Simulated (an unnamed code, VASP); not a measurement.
# Cross-check of C213N2 (H3 (N-V-N) centre in diamond) between VASP and the unnamed code, part 2 of 2

One calculation is typed for both programs; each brings its own data sets. How far apart do they land? The cell is taken from a series of runs on this material, whose earlier steps may have relaxed, scaled, displaced or heated it; both programs get it as it stands.

VASP 6.6.1 and the unnamed code.

So far. Step 2 (VASP: single point, PBE): The run ends at a pressure of 0.42 GPa, with forces up to 0.031 eV/Å.

## Step 3: unnamed code: single point, PBE

Level of this step: the unnamed code beside VASP: Kohn-Sham DFT, plane waves, PBE (unnamed code).

The unnamed code runs on its default PAW (the set named soft_2) files.

The same cell, functional, mesh and smearing now go to the unnamed code.

input.yaml

```yaml
crystal:
  lattice:
    - [10.71474525, 0.0, 0.0]
    - [0.0, 10.71474525, 0.0]
    - [0.0, 0.0, 10.71474525]
  atoms:
    - { symbol: C, position: [-0.000146226, 0.000243415, 0.16659895] }
    - { symbol: C, position: [-0.00014441, 0.166660944, 0.000182688] }
    - { symbol: C, position: [0.166598738, -4.7e-07, -6.2819e-05] }
    - { symbol: C, position: [0.166804693, 0.167115681, 0.167055259] }
    - { symbol: C, position: [0.083357373, 0.083714976, 0.250067852] }
    - { symbol: C, position: [0.083360635, 0.250128565, 0.083653735] }
    - { symbol: C, position: [0.249971028, 0.083636007, 0.083574084] }
    - { symbol: C, position: [0.250425688, 0.250865054, 0.250803507] }
    - { symbol: C, position: [-0.000212613, -9.05e-07, 0.499936848] }
    - { symbol: C, position: [0.000102322, 0.166945575, 0.333393528] }
    - { symbol: C, position: [0.166664117, 0.000547778, 0.333234904] }
    - { symbol: C, position: [0.166132296, 0.166196349, 0.500346356] }
    - { symbol: C, position: [0.083082665, 0.082830249, 0.583421343] }
    - { symbol: C, position: [0.083674853, 0.250267005, 0.416991011] }
    - { symbol: C, position: [0.250089613, 0.083774759, 0.416967192] }
    - { symbol: C, position: [0.24847775, 0.248820834, 0.583980516] }
    - { symbol: C, position: [-0.000145652, -0.000245254, 0.833275264] }
    - { symbol: C, position: [-0.000135954, 0.166190228, 0.666893044] }
    - { symbol: C, position: [0.166665135, -0.000549171, 0.666641446] }
    - { symbol: C, position: [0.166507785, 0.16628973, 0.833646505] }
    - { symbol: C, position: [0.083173048, 0.083169448, 0.916767549] }
    - { symbol: C, position: [0.082881857, 0.249486547, 0.750450828] }
    - { symbol: C, position: [0.249776906, 0.082665575, 0.750181738] }
    - { symbol: C, position: [0.249777704, 0.249755478, 0.917270931] }
    - { symbol: C, position: [0.000104439, 0.333455248, 0.166884778] }
    - { symbol: C, position: [-0.000212168, 0.499999201, -6.256e-05] }
    - { symbol: C, position: [0.16666546, 0.333297376, 0.000486024] }
    - { symbol: C, position: [0.166136088, 0.500407082, 0.166134176] }
    - { symbol: C, position: [0.083677423, 0.417051841, 0.250203477] }
    - { symbol: C, position: [0.083080549, 0.583482178, 0.082767421] }
    - { symbol: C, position: [0.250089405, 0.4170296, 0.083713246] }
    - { symbol: C, position: [0.248478536, 0.584043188, 0.248757638] }
    - { symbol: C, position: [0.000155771, 0.333254211, 0.500112384] }
    - { symbol: C, position: [0.000159034, 0.500174138, 0.333192036] }
    - { symbol: C, position: [0.167766111, 0.334161738, 0.334101513] }
    - { symbol: C, position: [0.166518586, 0.499998866, 0.499935462] }
    - { symbol: C, position: [0.083194628, 0.416425816, 0.583511756] }
    - { symbol: C, position: [0.083197991, 0.583572196, 0.416362071] }
    - { symbol: C, position: [0.251581695, 0.418583896, 0.418523164] }
    - { symbol: C, position: [0.251579281, 0.581413901, 0.581351832] }
    - { symbol: C, position: [-0.000135736, 0.333043694, 0.833744624] }
    - { symbol: C, position: [0.000156695, 0.499824485, 0.666680573] }
    - { symbol: C, position: [0.165713955, 0.332660011, 0.667276884] }
    - { symbol: C, position: [0.166132682, 0.499591133, 0.833739419] }
    - { symbol: C, position: [0.083080886, 0.416514727, 0.917105657] }
    - { symbol: C, position: [0.083674397, 0.582946404, 0.749669935] }
    - { symbol: C, position: [0.248478959, 0.41595491, 0.75111453] }
    - { symbol: C, position: [0.250088985, 0.582969313, 0.916158893] }
    - { symbol: C, position: [-0.000133986, 0.666955182, 0.166128066] }
    - { symbol: C, position: [-0.000147005, 0.833337738, -0.000307973] }
    - { symbol: C, position: [0.166665026, 0.666702782, -0.000612135] }
    - { symbol: C, position: [0.166507541, 0.833709915, 0.166226844] }
    - { symbol: C, position: [0.082880712, 0.750512591, 0.24942449] }
    - { symbol: C, position: [0.083173035, 0.916830659, 0.083104034] }
    - { symbol: C, position: [0.24977638, 0.750243759, 0.082602395] }
    - { symbol: C, position: [0.249776599, 0.917332316, 0.249693246] }
    - { symbol: C, position: [0.000158691, 0.666743119, 0.499759743] }
    - { symbol: C, position: [-0.000135117, 0.8338068, 0.332980038] }
    - { symbol: C, position: [0.165717322, 0.667339457, 0.332595145] }
    - { symbol: C, position: [0.166134168, 0.833801139, 0.49952794] }
    - { symbol: C, position: [0.083676209, 0.749732231, 0.582880617] }
    - { symbol: C, position: [0.083081388, 0.917167699, 0.416453615] }
    - { symbol: C, position: [0.248482976, 0.751174109, 0.415890369] }
    - { symbol: C, position: [0.250090479, 0.916221068, 0.582906592] }
    - { symbol: C, position: [0.000104628, 0.666543741, 0.832989144] }
    - { symbol: C, position: [0.000105326, 0.833052257, 0.666481085] }
    - { symbol: C, position: [0.167767088, 0.665835327, 0.665774302] }
    - { symbol: C, position: [0.166806859, 0.832882222, 0.832818868] }
[... 15 lines left out ...]
    - { symbol: C, position: [0.499915201, 0.00042994, 0.333462893] }
    - { symbol: C, position: [0.49996785, 0.167332229, 0.500463321] }
    - { symbol: C, position: [0.416526702, 0.083217755, 0.583494387] }
    - { symbol: C, position: [0.417235373, 0.252434397, 0.419298452] }
    - { symbol: C, position: [0.583138663, 0.083770138, 0.416893145] }
    - { symbol: C, position: [0.582007795, 0.251395392, 0.583136957] }
    - { symbol: C, position: [0.333248575, -0.000657429, 0.833128472] }
    - { symbol: C, position: [0.332806528, 0.165863868, 0.667176558] }
    - { symbol: C, position: [0.499916903, -0.000429657, 0.666410933] }
    - { symbol: C, position: [0.499630291, 0.165993579, 0.833941925] }
    - { symbol: C, position: [0.416552982, 0.082965703, 0.916970265] }
    - { symbol: C, position: [0.416118754, 0.24857167, 0.751362859] }
    - { symbol: C, position: [0.582995488, 0.083150785, 0.750004381] }
    - { symbol: C, position: [0.582994078, 0.249929363, 0.916785429] }
    - { symbol: C, position: [0.333662203, 0.334600003, 0.168167819] }
    - { symbol: C, position: [0.333395887, 0.499999047, -6.4469e-05] }
    - { symbol: C, position: [0.499919124, 0.333524115, 0.0003642] }
    - { symbol: C, position: [0.499971537, 0.500526524, 0.167267889] }
    - { symbol: C, position: [0.417234862, 0.419364474, 0.252370822] }
    - { symbol: C, position: [0.416526675, 0.583554992, 0.08315525] }
    - { symbol: C, position: [0.583137005, 0.416957688, 0.083706823] }
    - { symbol: C, position: [0.582008533, 0.58320276, 0.251332756] }
    - { symbol: C, position: [0.33305066, 0.333791336, 0.504372611] }
    - { symbol: C, position: [0.333049026, 0.5044365, 0.33372614] }
    - { symbol: C, position: [0.500070794, 0.338826266, 0.338763316] }
    - { symbol: "N", position: [0.40918059, 0.409109832, 0.590826181] }
    - { symbol: "N", position: [0.409192527, 0.590876948, 0.409050874] }
    - { symbol: C, position: [0.592747178, 0.416534462, 0.416472628] }
    - { symbol: C, position: [0.592748701, 0.583461707, 0.583398318] }
    - { symbol: C, position: [0.332807629, 0.332761588, 0.834072625] }
    - { symbol: C, position: [0.333050071, 0.495567612, 0.666145408] }
    - { symbol: C, position: [0.496003762, 0.333165839, 0.666769462] }
    - { symbol: C, position: [0.499971722, 0.499472842, 0.832603449] }
    - { symbol: C, position: [0.416527488, 0.416442638, 0.916717117] }
    - { symbol: C, position: [0.417234418, 0.580634682, 0.747500555] }
    - { symbol: C, position: [0.582005996, 0.416798834, 0.748538126] }
    - { symbol: C, position: [0.583137056, 0.583042024, 0.916164864] }
    - { symbol: C, position: [0.332808022, 0.667240103, 0.165798938] }
    - { symbol: C, position: [0.333250543, 0.833190553, -0.000720704] }
    - { symbol: C, position: [0.49991842, 0.666475107, -0.000492137] }
    - { symbol: C, position: [0.499632012, 0.834004552, 0.1659328] }
    - { symbol: C, position: [0.416118124, 0.751422875, 0.24851231] }
    - { symbol: C, position: [0.416551823, 0.917032035, 0.08290413] }
    - { symbol: C, position: [0.582995389, 0.75006661, 0.083089497] }
    - { symbol: C, position: [0.582994919, 0.916847014, 0.249868518] }
    - { symbol: C, position: [0.333047651, 0.666211594, 0.495505713] }
    - { symbol: C, position: [0.33280762, 0.834136399, 0.332697142] }
    - { symbol: C, position: [0.496003782, 0.666836743, 0.333100502] }
    - { symbol: C, position: [0.499969672, 0.832667773, 0.499411869] }
    - { symbol: C, position: [0.417235876, 0.747562429, 0.580569682] }
    - { symbol: C, position: [0.416528057, 0.916779366, 0.416378738] }
    - { symbol: C, position: [0.582009379, 0.748602944, 0.416734848] }
    - { symbol: C, position: [0.583138895, 0.91622658, 0.582978634] }
    - { symbol: C, position: [0.333662991, 0.665399307, 0.831704001] }
    - { symbol: C, position: [0.333663763, 0.831769563, 0.665338402] }
    - { symbol: C, position: [0.500074757, 0.661171438, 0.661109696] }
    - { symbol: C, position: [0.499853086, 0.832129201, 0.832065572] }
    - { symbol: C, position: [0.416723692, 0.74922565, 0.915603308] }
    - { symbol: C, position: [0.416725207, 0.915667033, 0.74916267] }
    - { symbol: C, position: [0.583690843, 0.748341016, 0.748277024] }
    - { symbol: C, position: [0.583248373, 0.916224237, 0.916160962] }
    - { symbol: C, position: [0.666458914, 0.00025206, 0.16676705] }
    - { symbol: C, position: [0.666461331, 0.166829169, 0.000188738] }
    - { symbol: C, position: [0.833108255, -8.6e-07, -6.221e-05] }
    - { symbol: C, position: [0.833164218, 0.166891885, 0.166829138] }
    - { symbol: C, position: [0.749789491, 0.083651447, 0.250107497] }
    - { symbol: C, position: [0.749789373, 0.250171757, 0.083587569] }
    - { symbol: C, position: [0.91650038, 0.083430906, 0.083368311] }
    - { symbol: C, position: [0.916820559, 0.250142715, 0.250081034] }
    - { symbol: C, position: [0.666359324, 6.62e-07, 0.499937375] }
    - { symbol: C, position: [0.666626632, 0.16742485, 0.33400071] }
    - { symbol: C, position: [0.832972499, 9.3264e-05, 0.33326936] }
    - { symbol: C, position: [0.833550103, 0.166518788, 0.500205055] }
    - { symbol: C, position: [0.749509709, 0.083519683, 0.58330137] }
    - { symbol: C, position: [0.751005036, 0.249686066, 0.417034396] }
    - { symbol: C, position: [0.916651774, 0.083305318, 0.416734377] }
    - { symbol: C, position: [0.916966038, 0.249638677, 0.583564545] }
    - { symbol: C, position: [0.666461002, -0.000251335, 0.833106699] }
    - { symbol: C, position: [0.665858459, 0.167319086, 0.666733085] }
    - { symbol: C, position: [0.83297448, -9.6289e-05, 0.666603344] }
    - { symbol: C, position: [0.833008407, 0.166523326, 0.833413414] }
    - { symbol: C, position: [0.749745383, 0.083245318, 0.916690743] }
    - { symbol: C, position: [0.749733638, 0.249962694, 0.749972144] }
    - { symbol: C, position: [0.91637379, 0.083078017, 0.750047975] }
    - { symbol: C, position: [0.916374312, 0.24988811, 0.916860541] }
    - { symbol: C, position: [0.66662691, 0.334065329, 0.167362858] }
    - { symbol: C, position: [0.666361281, 0.500001397, -6.407e-05] }
    - { symbol: C, position: [0.832974611, 0.333332309, 3.2e-05] }
    - { symbol: C, position: [0.833549952, 0.500269731, 0.166457425] }
    - { symbol: C, position: [0.75100669, 0.417095474, 0.24962202] }
    - { symbol: C, position: [0.749510152, 0.583363732, 0.083457011] }
    - { symbol: C, position: [0.916653683, 0.416795606, 0.083243631] }
    - { symbol: C, position: [0.916968949, 0.583623971, 0.249576924] }
    - { symbol: C, position: [0.667247499, 0.334924014, 0.500759148] }
    - { symbol: C, position: [0.667242608, 0.500823393, 0.334863025] }
    - { symbol: C, position: [0.833603869, 0.333564515, 0.333501398] }
    - { symbol: C, position: [0.834096595, 0.499999435, 0.499935125] }
    - { symbol: C, position: [0.751691486, 0.416108217, 0.583831163] }
    - { symbol: C, position: [0.751691594, 0.58389508, 0.416043031] }
    - { symbol: C, position: [0.917143609, 0.416719856, 0.416657024] }
    - { symbol: C, position: [0.917143563, 0.583280796, 0.58321627] }
    - { symbol: C, position: [0.665859359, 0.333202057, 0.832614344] }
    - { symbol: C, position: [0.667244716, 0.499180883, 0.665007234] }
    - { symbol: C, position: [0.833920622, 0.333024592, 0.666914094] }
    - { symbol: C, position: [0.833550817, 0.499733297, 0.833416486] }
    - { symbol: C, position: [0.749508056, 0.41663415, 0.916417833] }
    - { symbol: C, position: [0.751006612, 0.582903396, 0.750253451] }
    - { symbol: C, position: [0.916964927, 0.416373051, 0.75029895] }
    - { symbol: C, position: [0.916652798, 0.583201858, 0.916631723] }
    - { symbol: C, position: [0.66585895, 0.666794567, 0.167258884] }
    - { symbol: C, position: [0.666458947, 0.833170113, -0.000315513] }
    - { symbol: C, position: [0.832974865, 0.666666224, -0.000159943] }
    - { symbol: C, position: [0.833007005, 0.833475072, 0.166460965] }
    - { symbol: C, position: [0.749736377, 0.750035122, 0.249900811] }
    - { symbol: C, position: [0.749745001, 0.916752265, 0.083182528] }
    - { symbol: C, position: [0.916374499, 0.750110119, 0.083014586] }
    - { symbol: C, position: [0.916374648, 0.91692253, 0.249826646] }
    - { symbol: C, position: [0.667243217, 0.665071834, 0.499115304] }
    - { symbol: C, position: [0.665858862, 0.832678518, 0.333141607] }
    - { symbol: C, position: [0.833921524, 0.666974341, 0.332960713] }
    - { symbol: C, position: [0.833550847, 0.833479192, 0.499667877] }
    - { symbol: C, position: [0.751006568, 0.750314713, 0.582840864] }
    - { symbol: C, position: [0.749509415, 0.916480714, 0.416573152] }
    - { symbol: C, position: [0.916966557, 0.750360801, 0.416310351] }
    - { symbol: C, position: [0.916653975, 0.916694123, 0.583138813] }
    - { symbol: C, position: [0.666627391, 0.665935216, 0.8325103] }
    - { symbol: C, position: [0.666628646, 0.832575188, 0.665872815] }
    - { symbol: C, position: [0.833604425, 0.666434714, 0.666371898] }
    - { symbol: C, position: [0.833164898, 0.833105467, 0.833044869] }
    - { symbol: C, position: [0.749789082, 0.749827353, 0.916286204] }
    - { symbol: C, position: [0.749791652, 0.916348762, 0.749764836] }
    - { symbol: C, position: [0.916820459, 0.749857838, 0.749793495] }
    - { symbol: C, position: [0.916500382, 0.916569825, 0.916503981] }
basis:
  ecutwfc: 420
  xc_grid: 2
hamiltonian:
  xc: pbe
kpoints:
  mp_grid: { grid: [1, 1, 1] }
magnetization:
  spin_polarized: true
  initial_magnetization: 0
  spin_locking: { lock_magnetization: hard }
scf:
  occupations: { method: fermi_dirac, width: 0.01 }
  max_iter: 120
  n_extra_bands: 20
  lower_state_search: "off"
output:
  forces: true
  eigenvalues: true
  eigenstates: { localisation: true }
checkpoint:
  read: "../relax.run"
  write: "../ground_geo.run"
  compress: false
  write_wavefunctions: true
  write_every: 100000
```

Started as:

```sh
dft run input.yaml --threads 32 --pin off --max-ram 84787MiB --backend cuda --events-out ev --progress --plain --runs-dir out --max-vram 78GiB
```

Numbers of over 12 decimals in the logs are rounded to 6 here.

Log:

```text
Warning: at least one further symmetry operation maps every atom of the structure, as the run holds it, onto an atom to within 1.17e-5 (fractional), and is not used: to satisfy it, and what else the atoms miss by up to 2.00e-5, twice crystal.symmetry.tolerance (1.0e-5), an atom would have to move by the tolerance or more, and atoms are only ever moved by less. The run uses 1 unitary operations. The run imposes no ope
scf.n_extra_bands = 20 over 431 filled bands (N_el = 862.0): the run solves 451 bands
Engine: dft, aarch64-unknown-linux-gnu
Pseudopotentials: kind: paw
Pseudopotential: C, paw, valence charge 4, recommended cutoff 420 eV (normal), C.paw
Pseudopotential: N, paw, valence charge 5, recommended cutoff 420 eV (normal), N.paw
Functional definition: PBE
  parameter kappa = 0.804
  parameter beta = 0.066725
  exchange = pbe_x(kappa = kappa, mu = beta*pi^2/3)
  correlation = pbe_c(beta = beta)
device memory: the entry about to start is reckoned to put 7.8 GiB on a device that reports 177.0 GiB free (of which the cap on the GPU budget leaves the run 78.0 GiB)
GPU FFT provider: cuFFT
GPU libraries: cuBLAS 13.8.1, cuFFT 12.4.0, cuSOLVER 12.3.2
GPU matrix products: emulated (plane waves: as basis.precision tells), large ones in fixed point in workspaces of 1.00 GiB
Crystal: 215 atoms, lattice volume = 1230.115 Å³
Basis set: ecut = 420 eV, 23871 PW (Γ), exchange–correlation on 144×144×144 points (8 copies of the dense FFT grid, shifted against one another)
Bands: 451, of which v1, the nominal top of the filled ones, is band 431 counted from 1 (430 counted from 0)
Symmetry: 1 space group operations
Space group: P1 (ITA 1), of the structure as read, at distance tolerance 1.1e-4 Å
k-points: 1
Non-local potential: C, projectors of the file, l = 0: 2, l = 1: 2, l = 2: 1
Non-local potential: N, projectors of the file, l = 0: 2, l = 1: 2, l = 2: 1
PAW form: soft (Blöchl's): semilocal exchange-correlation on the pseudo side does not see the compensation charge
PAW one-centre angular grid: C, 110 points (default); XC on 64 Gauss nodes
PAW one-centre angular grid: N, 110 points (default); XC on 64 Gauss nodes
Initial density: read from a saved state, or passed on in memory by an earlier SCF of this step, an earlier step, the calling program or the single point that the run made first
Initial wavefunctions: those read from a saved state, or passed on in memory by an earlier step or the calling program
GPU buffer pool allocated for 373248 grid points (all kernels)
GPU transforms: local potential and band sums: pruned to the plane-wave sphere, on 72×72×72
Functional: x = pbe(κ = 0.804, μ = 0.219515), c = pbe(β = 0.066725)
SCF iter   1: F=—  HF=-54182.893575 eV  |Δ(HF+E_count)|=         —  Δρ=1.29e-6 (↑1.29e-6 ↓1.29e-6)  dr2=5.70e-8  dr2_m=0.00e0  M=0.000 μB ∫|m|=0.000 μB  Hψ=2700
preconditioner: auto → Resta (q_TF=auto, 2.571 Å⁻¹)  ε∞=6.3  [insulator: Δε(μ)=1.149 eV  Ē_g=13.497 eV  σ=0.010 eV  W_gap=1.00  n_scr=364 (ndim 8)  ℏωp=31.1 eV  f_vac=0.000  D(μ)=0.00/eV (n_scr^D=0)  ε∞_Penn≈6.3]
spin=Collinear: Resta preconditioning applied to the charge; magnetization (m = ρ↑ − ρ↓) channel mixes plain (no charge-response kernel on spin).
SCF iter   2: F=-54182.893575 eV  HF=-54182.893575 eV  |Δ(HF+E_count)|=   3.07e-9  Δρ=9.73e-7 (↑9.73e-7 ↓9.73e-7)  dr2=3.30e-8  dr2_m=0.00e0  M=0.000 μB ∫|m|=0.000 μB  Hψ=886
SCF 1 converged in 2 iterations: F = -54182.893575 eV  dr2 = 3.30e-8
  greatest PAW one-centre occupation: 0.781 electrons in one spin orbital (limit 2), on the N atom at site 108 (counted from 0), in its partial waves of l = 0
SCF converged after 2 iterations
Magnetization: 0.0000 μB (431.0000 up, 431.0000 down)
Absolute magnetization: 0.0000 μB (∫|ρ↑−ρ↓|)
Spin contamination: 0.0000 ħ² per cell (⟨S²⟩ above its minimum at these occupations)
Per-site moments (μB) at R_I (Å): [(0.0, 0.637365), (0.0, 0.637363), (0.0, 0.637340), (0.0, 0.637588), (0.0, 0.637032), (0.0, 0.637033), (0.0, 0.636491), (0.0, 0.636049), (0.0, 0.636953), (0.0, 0.637416), (0.0, 0.637032), (0.0, 0.634400), (0.0, 0.636649), (0.0, 0.637000), (0.0, 0.6
Free energy (F): -54182.893575 eV
Harris-Foulkes:  -54182.893575 eV  (|F-HF|=1.45e-9)
Internal energy: -54182.893575 eV  (E = F + TS)
E sigma→0 (E₀):  -54182.893575 eV
Fermi energy:    14.486596 (↑ 14.486596, ↓ 14.486596) eV
--- Per-component energies (eV) ---
  E_band       = 3620.504788
  E_kinetic    = 19883.503554
  E_local      = -13584.554427  (includes V_loc(G=0)·N_el)
  E_nonlocal   = 5761.290544
  E_hartree    = 3015.824785
  E_xc         = -10483.232401
  E_vxc        = -13017.138607  (∫ρ·V_xc dr)
  E_paw        = -21386.279063  (= ΣΔE_a)
  E_vpaw       = -1454.248427  (= ΣTr[D̂ρ^β])
  E_aug_tail   = 0.002128  (compensation charges beyond the density's cutoff)
  E_ewald      = -37389.448695
  E_smearing   = -0.000000  (= −TS)
  E_closure    = -0.000000  (closes the sum)
  Σ components = -54182.893575   (vs F -54182.893575, Δ=0.00e0)
--- Forces (eV/Å), atoms counted from 1 ---
  atom   1  C      0.00025260    -0.00015194    -0.00032166
  atom   2  C     -0.00021215    -0.00002555    -0.00076679
  atom   3  C     -0.00016521    -0.00002688    -0.00045447
  atom   4  C      0.00134723     0.00086610     0.00059582
  atom   5  C      0.00027428    -0.00018745     0.00064255
  atom   6  C     -0.00064394     0.00108352    -0.00014301
  [... 209 more lines of this table ...]
  max |Σ_I F_I| component: 3.10e-5 eV/Å
--- Band table (eV) ---
  k-point 0 ↑: bands = ["-8.3254", "-7.5161", "-7.4600", "-7.2660", "-7.2641", "-7.2411", "-7.2120", "-6.7038", "-6.5743", "-6.2682", "-6.2650", "-6.2622", "-6.2568", "-6.2563", "-6.2530", "-6.2402", 
  k-point 0 ↓: bands = ["-8.3254", "-7.5161", "-7.4600", "-7.2660", "-7.2641", "-7.2411", "-7.2120", "-6.7038", "-6.5743", "-6.2682", "-6.2650", "-6.2622", "-6.2568", "-6.2563", "-6.2530", "-6.2402",
```

Run time: 2 s. Hardware: 1 × NVIDIA GB200 (shared by up to 2 runs) with 32 threads of Arm Neoverse V2, shared host; peak memory 1.6 GiB.

## Step 4: Side by side

Known differences besides the potentials themselves: the cutoff is 420 eV in the unnamed code and 520 eV in VASP (PREC = Accurate, projectors in real space). Total energies have different zeros and are not compared.

The largest component of a force difference here is 25 meV/Å.

## Step 5: Results

```yaml
r_m_s_force_difference_single_point_pbe: 5.2 meV/Å
```

**Reading.** The r.m.s. force difference is 5.2 meV/Å (single point, PBE), within the 12 meV/Å picked in this series as the mark of a large difference. Such differences can come from data sets, numerical settings and the points named under the comparisons, not from the functional's error against experiment.

[Lines on the potential files, build, host, timing and source positions are cut from VASP's logs without a mark.]

[Logs are printed without paths, hosts, clocks, repeated set-up lines and the standing remarks that a program may print on its own settings, such as how far it seeks lower states.]

[Hosts, paths, dates, database ids (printed as entryN), source tags and the programs' standing remarks are cut or masked in the printed files.]

[VASP runs that did not converge can be left out without a line of their own.]
